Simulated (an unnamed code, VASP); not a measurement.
# NaYS2 in two plane-wave programs, part 2 of 2

Aim: how closely do two programs agree when they are given the same cell, functional and k mesh?  The cell comes out of the VASP series on this material, whose earlier steps may have relaxed, scaled or displaced it; both programs get it as it stands.

VASP 6.6.1 and the unnamed code.

So far: Set-up; VASP: relaxation of cell and atoms, PBEsol.

**3. The unnamed code: relaxation of cell and atoms, PBEsol**

Level of this step: the unnamed code beside VASP: Kohn-Sham DFT, plane waves, PBEsol (unnamed code).

The unnamed code runs on its default PAW (the set named soft_2) files.

The same cell, functional, mesh and smearing now go to the unnamed code, which takes its cutoff from its data sets.

input.yaml reads:

```yaml
crystal:
  lattice:
    - [1.9676115815, 1.1360010762, 6.5862760019]
    - [-1.9676115815, 1.1360010762, 6.5862760019]
    - [0.0, -2.2720021526, 6.5862760019]
  atoms:
    - { symbol: "Y", position: [0.5, 0.5, 0.5] }
    - { symbol: S, position: [0.7574263627, 0.7574263627, 0.7574263627] }
    - { symbol: S, position: [0.2425736373, 0.2425736373, 0.2425736373] }
    - { symbol: Na, position: [0.0, 0.0, 0.0] }
hamiltonian:
  xc: pbesol
  pseudopotentials: { kind: paw }
kpoints:
  mp_grid: { grid: [6, 6, 6] }
scf:
  occupations: { method: gaussian, width: 0.03 }
relax:
  f_tol: 0.01
  max_steps: 60
  cell: { stress_tol: 0.05 }
output:
  forces: true
  stress: true
```

Command:

```sh
$ dft run input.yaml --threads 4 --pin off --max-ram 9216MiB --backend cpu --events-out ev --progress --plain --runs-dir out
```

Numbers of over 12 decimals in the logs are rounded to 6 here.

The program printed:

```text
basis.fft_grid_basis auto: the FFT boxes are laid along the combinations [[1, 0, -1], [0, 1, -1], [0, 0, 1]] of the cell's own vectors, 3.935, 3.935 and 6.967 Å long. The dense box has 27×27×48 points. Along the cell's own vectors, as sized, it would have 48×48×48, 3.16 times as many. Of the 12 symmetry operations that the crystal satisfies within crystal.symmetry.tolerance (time reversal apart; of a slab, those that [...]
Engine: dft, aarch64-unknown-linux-gnu
Pseudopotentials: kind: paw
Pseudopotential: Y, paw, valence charge 11, recommended cutoff 420 eV (normal), Y.paw
Pseudopotential: S, paw, valence charge 6, recommended cutoff 420 eV (normal), S.paw
Pseudopotential: Na, paw, valence charge 9, recommended cutoff 420 eV (normal), Na.paw
Functional definition: PBEsol
  exchange = pbesol_x
  correlation = pbesol_c
Crystal: 4 atoms, lattice volume = 88.330 Å³
Basis set: ecut = 420 eV, 1739 PW (Γ), FFT grids on a1−a3, a2−a3, a3, exchange–correlation on 54×54×96 points (8 copies of the dense FFT grid, shifted against one another)
Bands: 20, of which v1, the nominal top of the filled ones, is band 16 counted from 1 (15 counted from 0)
Symmetry: 12 space group operations
Space group: R-3m (ITA 166), of the structure as read, at distance tolerance 4.5e-5 Å
k-points: 32 of 216
Non-local potential: Y, projectors of the file, l = 0: 3, l = 1: 2, l = 2: 2, l = 3: 1
Non-local potential: S, projectors of the file, l = 0: 2, l = 1: 2, l = 2: 2
Non-local potential: Na, projectors of the file, l = 0: 3, l = 1: 2, l = 2: 1
PAW form: soft (Blöchl's): semilocal exchange-correlation on the pseudo side does not see the compensation charge
PAW frozen core: Y, regenerated for the run's functional, and the local potential with it (the file was generated under x = pbe(κ = 0.804, μ = 0.219515), c = pbe(β = 0.066725))
PAW frozen core: S, regenerated for the run's functional, and the local potential with it (the file was generated under x = pbe(κ = 0.804, μ = 0.219515), c = pbe(β = 0.066725))
PAW frozen core: Na, regenerated for the run's functional, and the local potential with it (the file was generated under x = pbe(κ = 0.804, μ = 0.219515), c = pbe(β = 0.066725))
PAW one-centre angular grid: Y, 590 points (default); XC on 64 Gauss nodes
PAW one-centre angular grid: S, 110 points (default); XC on 64 Gauss nodes
PAW one-centre angular grid: Na, 110 points (default); XC on 64 Gauss nodes
Initial density: superposition of atomic densities (neutral atoms: chi_scale 0, normalization atom), corrected by the library's trained network
Initial wavefunctions: pseudopotential atomic-orbital guess
Functional: x = pbesol(κ = 0.804, μ = 0.123457), c = pbesol(β = 0.046)
SCF iter   1: F=—  HF=-7048.316616 eV  |F-HF|=—  |Δ(HF+E_count)|=         —  Δρ=4.38e-3  dr2=2.87e-2  ethr=1.77e-3  ⟨swp⟩=7.0  Hψ=3110  notcnv=0
preconditioner: auto → Resta (q_TF=auto, 2.304 Å⁻¹)  ε∞=4.6  [insulator: Δε(μ)=2.052 eV  Ē_g=8.286 eV  σ=0.030 eV  W_gap=1.00  n_scr=22 (ndim 8)  ℏωp=15.8 eV  f_vac=0.001  D(μ)=0.00/eV (n_scr^D=0)  ε∞_Penn≈4.6]
SCF iter   2: F=—  HF=-7048.308092 eV  |F-HF|=—  |Δ(HF+E_count)|=   8.52e-3  Δρ=1.64e-3  dr2=3.34e-3  ethr=8.96e-5  ⟨swp⟩=2.4  Hψ=1190  notcnv=0
SCF iter   3: F=—  HF=-7048.307468 eV  |F-HF|=—  |Δ(HF+E_count)|=   6.24e-4  Δρ=5.04e-4  dr2=2.28e-4  ethr=1.04e-5  ⟨swp⟩=2.0  Hψ=880  notcnv=0
SCF iter   4: F=—  HF=-7048.307491 eV  |F-HF|=—  |Δ(HF+E_count)|=   2.30e-5  Δρ=7.90e-5  dr2=8.23e-6  ethr=7.13e-7  ⟨swp⟩=2.0  Hψ=841  notcnv=0
SCF iter   5: F=—  HF=-7048.307518 eV  |F-HF|=—  |Δ(HF+E_count)|=   2.66e-5  Δρ=2.37e-5  dr2=6.37e-7  ethr=2.57e-8  ⟨swp⟩=2.0  Hψ=836  notcnv=0
SCF iter   6: F=-7048.307518 eV  HF=-7048.307518 eV  |F-HF|=3.19e-8  |Δ(HF+E_count)|=   4.79e-7  Δρ=6.19e-6  dr2=8.44e-8  ethr=3.13e-10  ⟨swp⟩=4.0  Hψ=2161  notcnv=0
SCF 1 converged in 6 iterations: F = -7048.307518 eV  dr2 = 8.44e-8
  greatest PAW one-centre occupation: 0.999 electrons in one spin orbital (limit 2), on the Na atom at site 3 (counted from 0), in its partial waves of l = 0
relax step   1: F+E_penalty+E_count = -7048.30751821 eV  Δ(F+E_penalty+E_count) = +0.000e0 eV  max|allowed force component| = 2.399e-3 eV/Å  Δτ_max = 0.0000 Å  P = +0.029 GPa  Ω = 88.330 Å³  (6 SCF iters, dr2 threshold 1.00e-7 eV, accepted)
Initial density: handed on by an earlier stage of this run
Initial wavefunctions: pseudopotential atomic-orbital guess (no wavefunctions were taken with the density)
iter 1 solved again at ethr=6.56e-6 eV; its pass at ethr=3.10e-3 eV (dr2=2.10e-3 eV) is discarded
SCF iter   1: F=—  HF=-7048.307494 eV  |F-HF|=—  |Δ(HF+E_count)|=         —  Δρ=9.40e-6  dr2=1.58e-7  ethr=6.56e-6  ⟨swp⟩=2.7  Hψ=4396  notcnv=0
eigensolver tolerance schedule: the retry pair's looser diagonalisation over-reported the residual by 13293.98 of it (diagonalisation noise at an unbounded share of the residual, at the tolerance the schedule requests for it); recorded, not acted on — ethr = c·dr2/N_el stays at c = 1.0e-1
preconditioner: auto → Resta (q_TF=auto, 2.304 Å⁻¹)  ε∞=4.6  [insulator: Δε(μ)=2.142 eV  Ē_g=8.362 eV  σ=0.030 eV  W_gap=1.00  n_scr=22 (ndim 8)  ℏωp=15.8 eV  f_vac=0.000  D(μ)=0.00/eV (n_scr^D=0)  ε∞_Penn≈4.6]
SCF iter   2: F=—  HF=-7048.307518 eV  |F-HF|=—  |Δ(HF+E_count)|=   2.46e-5  Δρ=5.23e-6  dr2=2.90e-8  ethr=4.93e-10  ⟨swp⟩=3.0  Hψ=1464  notcnv=0
SCF iter   3: F=—  HF=-7048.307518 eV  |F-HF|=—  |Δ(HF+E_count)|=  4.86e-10  Δρ=2.84e-6  dr2=9.78e-9  ethr=9.06e-11  ⟨swp⟩=2.4  Hψ=1086  notcnv=0
SCF iter   4: F=—  HF=-7048.307518 eV  |F-HF|=—  |Δ(HF+E_count)|=   6.46e-9  Δρ=9.53e-7  dr2=9.78e-10  ethr=3.06e-11  ⟨swp⟩=2.0  Hψ=1088  notcnv=0
SCF iter   5: F=—  HF=-7048.307518 eV  |F-HF|=—  |Δ(HF+E_count)|=  1.91e-10  Δρ=3.87e-7  dr2=1.01e-10  ethr=3.06e-12  ⟨swp⟩=2.0  Hψ=804  notcnv=0
SCF iter   6: F=-7048.307518 eV  HF=-7048.307518 eV  |F-HF|=2.73e-12  |Δ(HF+E_count)|=  3.18e-11  Δρ=9.76e-8  dr2=8.23e-12  ethr=1.00e-12  ⟨swp⟩=4.0  Hψ=2046  notcnv=0
SCF 2 converged in 6 iterations: F = -7048.307518 eV  dr2 = 8.23e-12
relax step   2: F+E_penalty+E_count = -7048.30751826 eV  Δ(F+E_penalty+E_count) = -4.700e-8 eV  max|allowed force component| = 2.320e-3 eV/Å  Δτ_max = 0.0000 Å  P = +0.029 GPa  Ω = 88.330 Å³  stress off target by 4.22e-2 GPa  SCF on the basis re-selected at this cell (its energy is not comparable with the rows above)  (6 SCF iters)
basis re-selected at this cell: Δ(F+E_penalty+E_count) = -4.700e-8 eV, ΔP = -0.000 GPa vs the last step (what re-selecting the basis moved, of the pressure what is left beyond the Pulay correction that the steps carried, after the strain that the cell walked since its last selection, with what the two solves' SCF thresholds leave and, on support functions, any second-order correction that the steps lacked; it is no m [...]
SCF converged after 6 iterations
Free energy (F): -7048.307518 eV
Harris-Foulkes:  -7048.307518 eV  (|F-HF|=2.73e-12)
Internal energy: -7048.307518 eV  (E = F + TS)
E sigma→0 (E₀):  -7048.307518 eV
Fermi energy:    6.854220 eV
--- Per-component energies (eV) ---
  E_band       = -320.897352
  E_kinetic    = 642.120343
  E_local      = -2118.554257  (includes V_loc(G=0)·N_el)
  E_nonlocal   = 223.860554
  E_hartree    = 730.663130
  E_xc         = -405.187569
  E_vxc        = -426.268854  (∫ρ·V_xc dr)
  E_paw        = -4195.180033  (= ΣΔE_a)
  E_vpaw       = -103.381393  (= ΣTr[D̂ρ^β])
  E_aug_tail   = -0.000022  (compensation charges beyond the density's cutoff)
  E_ewald      = -1926.357028
  E_core_change = 0.327365  (= ΣΔE_core)
  E_smearing   = -0.000000  (= −TS)
  E_closure    = 0.000000  (closes the sum)
  Σ components = -7048.307518   (vs F -7048.307518, Δ=0.00e0)
--- Forces (eV/Å), atoms counted from 1 ---
  atom   1  Y      0.00000000     0.00000000    -0.00000000
  atom   2  S     -0.00000000     0.00000000    -0.00231974
  atom   3  S      0.00000000    -0.00000000     0.00231974
  atom   4  Na    -0.00000000     0.00000000     0.00000000
  max |Σ_I F_I| component: 4.34e-19 eV/Å
--- Stress (GPa, compression-positive) ---
        0.042164       0.000000      -0.000000
        0.000000       0.042164       0.000000
       -0.000000       0.000000       0.002534
  P = ⅓ Tr σ = 0.0290 GPa (0.290 kbar)
--- Relaxed structure (1 steps of the walk, 1 accepted, 1 SCFs on fresh bases) ---
  F+E_penalty+E_count = -7048.30751826 eV   max|allowed force component| = 2.320e-3 eV/Å   (the final SCF, on the basis selected at the relaxed cell)
  cell:  # Å, volume = 88.3302 Å³
    - [1.967612, 1.136001, 6.586276]
    - [-1.967612, 1.136001, 6.586276]
    - [0.0, -2.272002, 6.586276]
  atoms:
    - { symbol: Y, position: [0.500000, 0.500000, 0.5] }
    - { symbol: S, position: [0.757426, 0.757426, 0.757426] }
    - { symbol: S, position: [0.242574, 0.242574, 0.2425736373] }
    - { symbol: Na, position: [0.0, 0.0, 0.0] }
```

Elapsed: 3.1 s, on 4 threads of Arm Neoverse N1, shared host; peak memory 0.41 GiB.

**4. Comparison**

Known differences besides the PAW data sets themselves: both relaxations stop at a tolerance, which leaves soft axes loose, and VASP keeps its plane-wave basis; the data sets hold 32 valence electrons in the unnamed code (default PAW (the set named soft_2) files) and 30 in VASP; the cutoff is 420 eV in the unnamed code and 450 eV in VASP; the unnamed code makes its cores anew for this functional, VASP keeps those of its PBE data sets; the unnamed code adds a Pulay correction to the stress that steers its cell, VASP none. Total energies have different zeros and are not compared.

Both answers:

```
                                         quantity  unnamed  VASP  difference
                                      volume (Å³)   88.33  88.27     +0.07 %
edge a after relaxation, in the typed setting (Å)   6.967  6.965     +0.03 %
```

The walks stopped with 0.03 GPa left in the unnamed code and 0.00 GPa in VASP; each walk ends within a tolerance, so the volume difference is uncertain by about these residues over the bulk modulus, most in soft cells.

**5. What came out**

```json
{"difference in volume (relaxation of cell and atoms, PBEsol)": "0.072 %"}
```

The difference in volume is 0.072 % (relaxation of cell and atoms, PBEsol), within the 1.2 % picked in this series as the mark of a large difference, as far as the stopping tolerances let one tell. 1 further run on this material is not shown. How closely two codes agree says nothing of how well the functional describes the real material.

[Lines on the potential files, build, host, timing and source positions are cut from VASP's logs without a mark.]

[Logs are printed without paths, hosts, clocks, repeated set-up lines and the standing remarks that a program may print on its own settings, such as how far it seeks lower states.]

[Hosts, paths, dates, database ids (printed as entryN), source tags and the programs' standing remarks are cut or masked in the printed files.]
